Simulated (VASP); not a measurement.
# A VASP study of HfTe3 (r2SCAN + rVV10): structure first, properties next

What structure and properties does r2SCAN + rVV10 give HfTe3, and how near are they to the measured ones? The steps: relaxing cell and atoms (r2SCAN + rVV10), second relaxation, density, ELF and potential (r2SCAN + rVV10), bands along the symmetry lines (r2SCAN + rVV10), density of states (r2SCAN + rVV10) and independent-particle dielectric function (r2SCAN + rVV10). The start is a computed cell from the Materials Project.

Main program and level: VASP 6.6.1; r2SCAN with rVV10; plane waves and PAW (Hf_pv, Te).

Experimental background.

“Coexistence of superconductivity and charge-density wave in the quasi-one-dimensional material HfTe3” (2017, arxiv:1711.10628) reports for HfTe3, monoclinic ZrSe3-type, by powder XRD, Rietveld (single-phase polycrystalline, slow cooled, 295 K): lattice constant a 5.8797 ± 0.0009 Å [measurement temperature not stated, presumably room temperature]; lattice constant b (b, along the chains) 3.8999 ± 0.0009 Å [measurement temperature not stated, presumably room temperature]; lattice constant c 10.0627 ± 0.0003 Å [measurement temperature not stated, presumably room temperature].

Most raw output is cut from this account.

### 1. The starting structure

Before any relaxation, the start is as follows. It takes space group P2_1/m (No. 11, monoclinic). Conventional cell: a = 5.947 Å, b = 3.985 Å, c = 10.419 Å, α = 90.00°, β = 97.83°, γ = 90.00°. Nearest to Hf lie 8 Te at 2.93 to 3.19 Å. Nearest to Te lie 1 Te at 2.77 Å and 2 Hf at 2.95 Å. Nearest to Te lie 4 Hf at 2.93 to 3.19 Å. Te has 1 Te at 2.77 Å and 2 Hf at 2.97 Å nearest. Farther neighbours and most contacts between anions are not listed.

### 2. Relaxing cell and atoms (r2SCAN + rVV10)

Properties are meant for the cell that this level of theory prefers, so cell and atoms are relaxed first (ISIF = 3) until forces and stress are small; EDIFFG sets the threshold. r2SCAN adds the kinetic-energy density, costs more than a GGA and is run with LASPH. LUSE_VDW switches on a nonlocal correlation term for dispersion.

INCAR reads:

```
SYSTEM = HfTe3
PREC = Accurate
ENCUT = 400
EDIFF = 1E-06
NELM = 100
ISMEAR = 0
SIGMA = 0.05
LREAL = .FALSE.
ALGO = Normal
METAGGA = R2SCAN
LUSE_VDW = .TRUE.
IVDW_NL = 2
BPARAM = 11.95
CPARAM = 0.0093
LASPH = .TRUE.
NBANDS = 36
LORBIT = 11
LWAVE = .FALSE.
LCHARG = .FALSE.
KPAR = 4
IBRION = 2
NSW = 60
ISIF = 3
EDIFFG = -0.01
```

POSCAR reads:

```
HfTe3
1.0
    5.9467529013      0.0000000000      0.0000000000
    0.0000000000      3.9845076400      0.0000000000
   -1.4191061618      0.0000000000     10.3215976406
Hf Te
2 6
Direct
    0.2872549200      0.7500000000      0.1590253700
    0.7127450800      0.2500000000      0.8409746300
    0.4386488800      0.7500000000      0.6799736000
    0.5613511200      0.2500000000      0.3200264000
    0.7626237900      0.7500000000      0.0495296300
    0.2373762100      0.2500000000      0.9504703700
    0.9023559000      0.7500000000      0.6733292700
    0.0976441000      0.2500000000      0.3266707300
```

KPOINTS reads:

```
Automatic mesh
0
Gamma
4 5 2
0 0 0
```

PAW data sets: Hf_pv and Te (PBE family, release 64).

Started as:

```bash
$ mpirun -np 4 vasp_std
```

The job ended after 27 min (4 MPI ranks of Intel Xeon 6975P-C (Granite Rapids), shared host; peak memory 2.5 GiB; 1.6 h of CPU time).

The k-mesh is coarse for a metal. Harder data sets than Hf_pv exist (the GW ones), and pressures, volumes and forces can shift noticeably with them. The PAW data sets were made with PBE, which is usual practice but a small mismatch for other functionals. The run keeps the 4 symmetry operations of its start, so it cannot find a distortion of lower symmetry.

Relaxation path:

| step | energy less that of the first step (eV) | largest force (eV/Å) | pressure (GPa) | volume (Å³) |
| --- | --- | --- | --- | --- |
| 1 | 0.0000 | 0.2990 | -0.66 | 244.57 |
| 2 | -0.0501 | 0.3163 | 0.16 | 240.08 |
| 3 | -0.0524 | 0.3483 | 0.43 | 238.81 |
| 4 | -0.0779 | 0.1601 | -0.23 | 238.95 |
| 5 | -0.0789 | 0.1476 | -0.53 | 239.01 |
| 6 | -0.0930 | 0.1855 | 0.20 | 235.16 |
| 7 | -0.0935 | 0.1791 | 0.08 | 235.75 |
| 8 | -0.1009 | 0.1096 | -0.13 | 235.51 |
| 9 | -0.1014 | 0.1094 | -0.19 | 235.43 |
| 10 | -0.1054 | 0.1082 | 0.17 | 233.86 |
| 11 | -0.1057 | 0.1211 | 0.29 | 233.34 |
| 12 | -0.1087 | 0.1173 | 0.17 | 233.39 |
| 13 | -0.1122 | 0.1128 | -0.17 | 233.56 |
| 14 | -0.1151 | 0.0821 | -0.08 | 232.83 |
| 15 | -0.1158 | 0.0850 | -0.01 | 232.32 |
| 16 | -0.1171 | 0.0489 | -0.05 | 232.07 |
| 17 | -0.1179 | 0.0104 | -0.09 | 231.72 |
| 18 | -0.1179 | 0.0128 | -0.10 | 231.69 |
| 19 | -0.1179 | 0.0160 | 0.13 | 230.89 |
| 20 | -0.1180 | 0.0094 | 0.01 | 231.30 |

| cell as run | before | after | change |
| --- | --- | --- | --- |
| a (Å) | 5.947 | 5.959 | +0.2 % |
| b (Å) | 3.985 | 3.856 | -3.2 % |
| c (Å) | 10.419 | 10.161 | -2.5 % |
| β (°) | 97.83 | 97.84 | +0.0 % |
| volume (Å³/atom) | 30.57 | 28.91 | -5.4 % |

The atoms that moved most (Å, as changes of fractional coordinates times the final cell):

| atom | dx | dy | dz | length |
| --- | --- | --- | --- | --- |
| Te4 | 0.051 | 0.000 | 0.102 | 0.114 |
| Te3 | -0.051 | 0.000 | -0.102 | 0.114 |
| Te7 | 0.065 | 0.000 | -0.077 | 0.101 |
| Te8 | -0.065 | 0.000 | 0.077 | 0.101 |
| Hf1 | 0.005 | 0.000 | 0.094 | 0.094 |
| Hf2 | -0.005 | 0.000 | -0.094 | 0.094 |
| Te6 | 0.001 | 0.000 | -0.044 | 0.044 |
| Te5 | -0.001 | 0.000 | 0.044 | 0.044 |

The relaxed structure:

```xyz
8
Lattice="5.9587 0.0000 0.0104 0.0000 3.8562 0.0000 -1.4041 0.0000 10.0637" Properties=species:S:1:pos:R:3 pbc="T T T"
Hf    1.4935    2.8921    1.6970
Hf    3.0612    0.9640    8.3771
Te    1.6084    2.8921    6.7458
Te    2.9462    0.9640    3.3283
Te    4.4740    2.8921    0.5504
Te    0.0807    0.9640    9.5237
Te    4.4963    2.8921    6.7085
Te    0.0583    0.9640    3.3656
```

This step gave:

```yaml
electrons: 56
bands: 36
irreducible_k_points: 18
symmetry_operations: 4
free_energy_toten: -247.2362 eV
energy_at_zero_smearing: -247.2333 eV
fermi_energy: 5.873 eV
pressure: 0.01231 GPa
metallic: yes
scf_cycles_over_all_ionic_steps: 157
```

It ends with a largest force of 0.009 eV/Å and a pressure of 0.01 GPa.

### 3. Second relaxation

The basis stayed that of the start cell while the cell moved. A rerun from the cell reached resets it; the error of the finite cutoff stays.

INCAR is that of step 2.

POSCAR reads:

```
HfTe3
1.0
    5.9587314470      0.0000000000      0.0103962892
    0.0000000000      3.8561908676      0.0000000000
   -1.4040662706      0.0000000000     10.0637008043
Hf Te
2 6
Direct
    0.2903049923      0.7500000000      0.1683300123
    0.7096950077      0.2500000000      0.8316699877
    0.4277716129      0.7500000000      0.6698694873
    0.5722283871      0.2500000000      0.3301305127
    0.7635258343      0.7500000000      0.0539054938
    0.2364741657      0.2500000000      0.9460945062
    0.9114291329      0.7500000000      0.6656667819
    0.0885708671      0.2500000000      0.3343332181
```

KPOINTS is that of step 2.

Started as:

```bash
$ mpirun -np 4 vasp_std
```

It took 1.9 min on 4 MPI ranks; peak memory 2.4 GiB.

Little changed from the start: no atom moved by 0.005 Å and no cell edge by 0.1 %.

Numbers from this step:

| Property | Result |
| --- | --- |
| free energy (TOTEN) | -247.2329 eV |
| energy at zero smearing | -247.2299 eV |
| pressure | 0.004753 GPa |
| SCF cycles over all ionic steps | 14 |

It ends with a largest force of 0.009 eV/Å and a pressure of 0.00 GPa. The volume moved by under 0.01 %: the run met its threshold at the first step.

### 4. Density, ELF and potential (r2SCAN + rVV10)

The relaxed cell gets a fresh self-consistent run, on a basis set for its own volume, to fix the density and to check the remaining stress.

INCAR: that of step 3 with these lines changed.

```diff
@@ -18,7 +18,5 @@
 LWAVE = .FALSE.
-LCHARG = .FALSE.
-KPAR = 4
-IBRION = 2
-NSW = 60
-ISIF = 3
-EDIFFG = -0.01
+LCHARG = .TRUE.
+ISIF = 2
+LELF = .TRUE.
+LVHAR = .TRUE.
```

POSCAR is that of step 3.

KPOINTS is that of step 3.

Started as:

```bash
$ mpirun -np 4 vasp_std
```

It took 69 s on 4 MPI ranks; peak memory 1 GiB.

Numbers from this step:

```
SCF cycles : 14
```

Valence electrons inside each PAW sphere by angular momentum. Sphere charges, by row:

| atom | s (e) | p (e) | d (e) | tot (e) |
| --- | --- | --- | --- | --- |
| Hf1 | 0.278 | 6.353 | 1.492 | 8.123 |
| Hf2 | 0.278 | 6.353 | 1.492 | 8.123 |
| Te3 | 1.406 | 1.983 | 0.047 | 3.436 |
| Te4 | 1.406 | 1.983 | 0.047 | 3.436 |
| Te5 | 1.371 | 2.038 | 0.038 | 3.448 |
| Te6 | 1.371 | 2.038 | 0.038 | 3.448 |
| Te7 | 1.406 | 1.98 | 0.046 | 3.432 |
| Te8 | 1.406 | 1.98 | 0.046 | 3.432 |

Electrostatic potential energy in the ac plane at fractional y = 0.250, with atoms of Hf and Te within 0.2 Å of it. With pseudopotentials it is smooth inside the atoms' cores, unlike the true potential.

Values in eV, 13 rows by 16 columns, each cell a mean:
```
 -1 -22 -70 -90 -90 -75 -28  -2   1  -1  -4  -6  -6  -4  -1   1
  0 -10 -35 -53 -48 -26  -5   0  -4 -13 -19 -22 -21 -16  -9  -1
  3   3   1   1   1   2   2   0  -7 -15 -21 -23 -21 -15  -7   0
  4   4   4   4   4   4   3   2  -1  -5  -8  -9  -7  -3   1   3
  4   4   4   4   4   4   4   4   3   3   3   3   3   3   4   4
  5   5   5   5   5   5   4   5   5   5   5   5   5   4   4   4
  3   2   2   3   4   4   4   4   3   3   3   3   4   4   4   4
-27 -43 -42 -23  -5   1   0  -8 -29 -40 -34 -14  -1   2   1  -6
-82 -90 -88 -59 -15  -3 -10 -52 -87 -90 -84 -46  -8  -1  -5 -39
-42 -50 -39 -16  -2  -1  -5 -26 -51 -54 -37 -12  -1   1  -2 -16
  1   1   1   2   2   2   2   1   1   1   2   3   4   4   3   2
  4   3   3   1   1   1   2   3   4   4   4   4   4   4   4   4
  2  -2 -16 -35 -41 -29  -8   0   3   4   3   3   3   3   3   4
```
Columns run along a (6.0 Å; values clipped at the 3rd and 97th percentile), rows up along c (10.2 Å). Atoms in or near the plane, at fractional coordinates: Hf at (0.71, 0.83), Te at (0.57, 0.33), Te at (0.24, 0.95), Te at (0.09, 0.33).

ELF in the ac plane at fractional y = 0.250, with atoms of Hf and Te within 0.2 Å of it. It is the smooth field of the valence electrons, not physical close to the nuclei.

Values, 13 rows by 16 columns, each cell a mean:
```
0.75 0.84 0.77 0.58 0.55 0.75 0.84 0.78 0.43 0.13 0.12 0.16 0.17 0.12 0.12 0.38
0.79 0.88 0.86 0.82 0.83 0.86 0.84 0.64 0.21 0.30 0.37 0.22 0.29 0.41 0.18 0.35
0.25 0.38 0.47 0.50 0.46 0.38 0.26 0.13 0.10 0.35 0.31 0.19 0.28 0.33 0.11 0.11
0.09 0.05 0.03 0.03 0.04 0.07 0.13 0.18 0.16 0.13 0.16 0.17 0.16 0.15 0.17 0.15
0.06 0.03 0.02 0.02 0.03 0.07 0.11 0.14 0.14 0.09 0.06 0.06 0.10 0.14 0.14 0.11
0.03 0.04 0.04 0.03 0.03 0.03 0.04 0.04 0.04 0.04 0.03 0.03 0.03 0.04 0.04 0.04
0.47 0.64 0.67 0.57 0.33 0.13 0.10 0.23 0.44 0.56 0.58 0.45 0.22 0.06 0.06 0.22
0.88 0.89 0.88 0.84 0.69 0.44 0.48 0.73 0.86 0.89 0.90 0.87 0.66 0.31 0.39 0.75
0.73 0.59 0.60 0.67 0.62 0.51 0.60 0.68 0.62 0.59 0.73 0.81 0.72 0.52 0.67 0.81
0.79 0.78 0.76 0.67 0.48 0.40 0.58 0.73 0.76 0.77 0.78 0.71 0.50 0.38 0.59 0.77
0.50 0.56 0.51 0.38 0.26 0.26 0.39 0.54 0.59 0.52 0.37 0.20 0.09 0.08 0.16 0.34
0.06 0.14 0.32 0.49 0.57 0.52 0.36 0.17 0.07 0.05 0.05 0.07 0.08 0.07 0.05 0.04
0.25 0.55 0.73 0.78 0.79 0.78 0.71 0.48 0.16 0.08 0.12 0.21 0.24 0.19 0.10 0.09
```
Columns run along a (6.0 Å), rows up along c (10.2 Å). Atoms in or near the plane, at fractional coordinates: Hf at (0.71, 0.83), Te at (0.57, 0.33), Te at (0.24, 0.95), Te at (0.09, 0.33).

Valence density in the ac plane at fractional y = 0.250, with atoms of Hf and Te within 0.2 Å of it. It is the smooth field of the valence electrons, not physical close to the nuclei.

Ten steps, logarithmic in the rise over the least value, from '0' (-0.3 e/Å³) to '9' (3.5 e/Å³), each cell a mean:
```
56641566555555555
66641566555666555
66666666557898755
56666655568999865
55555555568999755
55555555557887655
54444455555555555
54444455555555555
44444455554445555
44444444444444444
44444444444444444
45554444455544444
55555555555555445
66665555666665555
66666656666665556
50366666622666566
54566666634666566
66666566666665556
66655556666555555
55555555555554455
55555555555444444
45555555544455544
55566665555555554
55666666555555555
```
Columns run along a (6.0 Å), rows up along c (10.2 Å). Atoms in or near the plane, at fractional coordinates: Hf at (0.71, 0.83), Te at (0.57, 0.33), Te at (0.24, 0.95), Te at (0.09, 0.33).

In this run the pressure is 0.00 GPa, small enough to go on.

### 5. Bands along the symmetry lines (r2SCAN + rVV10)

Levels along the symmetry lines show where the bands peak and cross; KPOINTS_OPT computes them in the converged potential.

INCAR: that of step 4 with these lines changed.

```diff
@@ -15,8 +15,6 @@
 LASPH = .TRUE.
-NBANDS = 36
+NBANDS = 48
 LORBIT = 11
 LWAVE = .FALSE.
-LCHARG = .TRUE.
-ISIF = 2
-LELF = .TRUE.
-LVHAR = .TRUE.
+LCHARG = .FALSE.
+KPAR = 4
```

POSCAR is that of step 4.

KPOINTS is that of step 4.

KPOINTS_OPT reads:

```
Line mode
12
Line-mode
Reciprocal
  0.00000000   0.00000000   0.00000000 GAMMA
  0.00000000   0.00000000   0.50000000 Y

  0.00000000   0.00000000   0.50000000 Y
 -0.46871799   0.00000000   0.60906336 H

 -0.46871799   0.00000000   0.60906336 H
 -0.50000000   0.00000000   0.50000000 C

 -0.50000000   0.00000000   0.50000000 C
 -0.50000000   0.50000000   0.50000000 E

 -0.50000000   0.50000000   0.50000000 E
 -0.53128201   0.50000000   0.39093664 M1

 -0.53128201   0.50000000   0.39093664 M1
 -0.50000000   0.50000000   0.00000000 A

 -0.50000000   0.50000000   0.00000000 A
 -0.50000000   0.00000000   0.00000000 X

 -0.50000000   0.00000000   0.00000000 X
 -0.53128201   0.00000000   0.39093664 H1

 -0.46871799   0.50000000   0.60906336 M
  0.00000000   0.50000000   0.50000000 D

  0.00000000   0.50000000   0.50000000 D
  0.00000000   0.50000000   0.00000000 Z

  0.00000000   0.00000000   0.50000000 Y
  0.00000000   0.50000000   0.50000000 D
```

Started as:

```bash
$ mpirun -np 4 vasp_std
```

Wall time 6.4 min (4 MPI ranks); peak memory 2.4 GiB.

Spin-orbit coupling is off here; with elements this heavy it splits and shifts levels by tenths of an eV or more.

Numbers from this step:

| Quantity | Value |
| --- | --- |
| bands | 48 |
| pressure | 0.006267 GPa |

Electronic bands along the path, in eV, zero at the Fermi level; # counts the bands kept:

| point | #13 | #14 | #15 | #16 | #17 | #18 | #19 | #20 |
| --- | --- | --- | --- | --- | --- | --- | --- | --- |
| Γ | -0.22 | -0.13 | 0.28 | 0.75 | 0.97 | 1.28 | 2.54 | 2.76 |
| 0.55 of the way | -0.21 | -0.14 | 0.24 | 0.62 | 0.66 | 1.53 | 2.64 | 2.77 |
| Y | -0.21 | -0.14 | 0.19 | 0.54 | 0.60 | 1.58 | 2.73 | 2.75 |
| 0.45 of the way | -0.45 | -0.27 | -0.08 | 0.45 | 0.73 | 1.67 | 1.98 | 2.08 |
| H | -0.98 | -0.95 | -0.01 | 0.06 | 0.09 | 0.16 | 1.26 | 1.46 |
| 0.45 of the way | -1.02 | -0.98 | -0.05 | 0.04 | 0.08 | 0.11 | 1.29 | 1.42 |
| C | -1.01 | -0.97 | -0.06 | 0.04 | 0.07 | 0.09 | 1.31 | 1.40 |
| 0.45 of the way | -1.15 | -1.13 | -0.59 | -0.55 | -0.09 | -0.04 | 2.30 | 2.33 |
| E | -1.50 | -1.50 | -0.85 | -0.85 | -0.13 | -0.13 | 2.55 | 2.55 |
| 0.45 of the way | -1.49 | -1.49 | -0.87 | -0.87 | -0.10 | -0.10 | 2.54 | 2.54 |
| M1 | -1.49 | -1.49 | -0.91 | -0.91 | -0.03 | -0.03 | 2.51 | 2.51 |
| 0.45 of the way | -1.49 | -1.49 | -0.95 | -0.95 | -0.12 | -0.12 | 2.46 | 2.46 |
| A | -1.46 | -1.46 | -1.00 | -1.00 | -0.17 | -0.17 | 2.44 | 2.44 |
| 0.55 of the way | -1.39 | -1.31 | -0.62 | -0.62 | 0.00 | 0.17 | 2.17 | 2.30 |
| X | -1.11 | -1.03 | 0.17 | 0.21 | 0.21 | 0.27 | 1.32 | 1.42 |
| 0.55 of the way | -1.10 | -1.04 | 0.10 | 0.11 | 0.18 | 0.22 | 1.29 | 1.44 |
| H1 | -0.98 | -0.95 | -0.01 | 0.06 | 0.09 | 0.16 | 1.26 | 1.46 |
| jump to M | -1.49 | -1.49 | -0.91 | -0.91 | -0.03 | -0.03 | 2.51 | 2.51 |
| 0.45 of the way | -1.54 | -1.54 | -1.36 | -1.36 | 2.11 | 2.11 | 2.32 | 2.32 |
| D | -1.86 | -1.86 | -1.11 | -1.11 | 2.27 | 2.27 | 3.19 | 3.19 |
| 0.45 of the way | -1.81 | -1.81 | -1.10 | -1.10 | 2.27 | 2.27 | 3.15 | 3.15 |
| Z | -1.75 | -1.75 | -1.10 | -1.10 | 2.26 | 2.26 | 3.07 | 3.07 |
| jump to Y | -0.21 | -0.14 | 0.19 | 0.54 | 0.60 | 1.58 | 2.73 | 2.75 |
| 0.55 of the way | -1.25 | -0.89 | -0.86 | -0.81 | 2.05 | 2.47 | 2.48 | 2.82 |
| D | -1.86 | -1.86 | -1.11 | -1.11 | 2.27 | 2.27 | 3.19 | 3.19 |

Of the projections kept (Hf, Te), the largest for each band there; the rest of the weight can lie on other orbitals:

| point | #13 | #14 | #15 | #16 | #17 | #18 | #19 | #20 |
| --- | --- | --- | --- | --- | --- | --- | --- | --- |
| Γ | Te 0.54 | Te 0.55 | Te 0.64 | Te 0.87 | Hf 0.54 | Hf 0.83 | Hf 0.81 | Hf 0.61 |
| Y | Te 0.54 | Te 0.56 | Te 0.62 | Hf 0.84 | Te 0.84 | Hf 0.73 | Hf 0.83 | Hf 0.64 |
| H | Te 0.70 | Te 0.81 | Te 0.89 | Te 0.84 | Te 0.80 | Te 0.88 | Hf 0.83 | Hf 0.79 |
| C | Te 0.68 | Te 0.70 | Te 0.89 | Te 0.85 | Te 0.80 | Te 0.87 | Hf 0.83 | Hf 0.78 |
| E | Te 0.67 | Te 0.67 | Te 0.93 | Te 0.93 | Te 0.87 | Te 0.87 | Hf 0.82 | Hf 0.82 |
| M1 | Te 0.68 | Te 0.68 | Te 0.89 | Te 0.89 | Te 0.89 | Te 0.89 | Hf 0.81 | Hf 0.81 |

There is no gap at this level.

### 6. Density of states (r2SCAN + rVV10)

A density of states needs more k-points than a total energy; ISMEAR = -5 takes tetrahedra, and LORBIT projects the states on the PAW spheres. The mesh is finer than in the run before.

INCAR: that of step 5 with these lines changed.

```diff
@@ -5,3 +5,3 @@
 NELM = 100
-ISMEAR = 0
+ISMEAR = -5
 SIGMA = 0.05
@@ -20 +20,2 @@
 KPAR = 4
+NEDOS = 2001
```

POSCAR is that of step 5.

KPOINTS reads:

```
Automatic mesh
0
Gamma
5 7 3
0 0 0
```

Started as:

```bash
$ mpirun -np 4 vasp_std
```

It took 3.4 min on 4 MPI ranks; peak memory 2.6 GiB.

On this mesh force components of up to 0.26 eV/Å appear, so the relaxed positions are not converged with the sampling. With tetrahedra the forces and stress of a metal are not exact derivatives of the energy.

Numbers from this step:

| Property | Result |
| --- | --- |
| SCF cycles | 18 |
| irreducible k-points | 32 |
| free energy (TOTEN) | -247.1466 eV |
| Fermi energy | 6.185 eV |
| pressure | -0.009575 GPa |
| DOS at the Fermi level | 4.286 states/eV/cell |

The density of states has structure finer than the step of the table below, so its rows give means over 1 eV, whole bins alone (the curve runs from -12.0 to 2.71 eV). Peaks (eV: height): total -10.9: 8.72, -3.0: 9.95, -1.7: 10.3, 2.1: 9.35; Te p -4.4: 2.39, -3.0: 3.69, -1.7: 4.04, -1.4: 3.83; Hf d -1.4: 1.38, 2.1: 4.23, 2.6: 3.62; Hf p -4.4: 0.236, -3.0: 0.318, -2.7: 0.277, -1.7: 0.334; Te s -11.8: 3.05, -10.9: 5.86, -10.2: 2.48.

States under -12.0 eV and over 2.7 eV are left out. Density of states against energy, zero at the Fermi level; means over each step; values in states/eV/cell:

| energy (eV) | total | Te p | Hf d | Hf p | Te s | Te d | Hf s |
| --- | --- | --- | --- | --- | --- | --- | --- |
| -11 | 4.38 | 0.0574 | 0.0582 | 0.0393 | 2.90 | 0.00217 | 0.0131 |
| -10 | 1.98 | 0.0258 | 0.0298 | 0.0126 | 1.38 | 0.00248 | 0.00136 |
| -9 | 0 | 0 | 0 | 0 | 0 | 0 | 0 |
| -8 | 0 | 0 | 0 | 0 | 0 | 0 | 0 |
| -7 | 0 | 0 | 0 | 0 | 0 | 0 | 0 |
| -6 | 1.03 | 0.383 | 0.0316 | 0.00961 | 0.0210 | 0.00301 | 0.0429 |
| -5 | 4.67 | 1.57 | 0.151 | 0.0720 | 0.143 | 0.0212 | 0.231 |
| -4 | 4.74 | 1.63 | 0.251 | 0.160 | 0.112 | 0.0271 | 0.0733 |
| -3 | 6.91 | 2.52 | 0.574 | 0.219 | 0.162 | 0.0601 | 0.0698 |
| -2 | 7.58 | 2.89 | 0.906 | 0.224 | 0.0789 | 0.0656 | 0.0347 |
| -1 | 6.15 | 2.47 | 0.846 | 0.133 | 0.0894 | 0.0533 | 0.0188 |
| 0 | 2.11 | 0.877 | 0.257 | 0.0338 | 0.0536 | 0.0431 | 0.00439 |
| 1 | 1.67 | 0.358 | 0.549 | 0.0161 | 0.0353 | 0.0513 | 0.0125 |
| 2 | 5.64 | 0.793 | 2.41 | 0.0558 | 0.139 | 0.190 | 0.0582 |

(Continued in part 2 of 2.)

[Lines on the potential files, build, host, timing and source positions are cut from VASP's logs without a mark.]

[Logs are printed without paths, hosts, clocks, repeated set-up lines and the standing remarks that a program may print on its own settings, such as how far it seeks lower states.]

[Hosts, paths, dates, database ids (printed as entryN), source tags and the programs' standing remarks are cut or masked in the printed files.]

[A measured line is paired with the nearest computed mode of its activity, which favours agreement.]

[In band tables of VASP the shares of atoms and orbitals are scaled to a sum of 1 inside the atoms' spheres.]
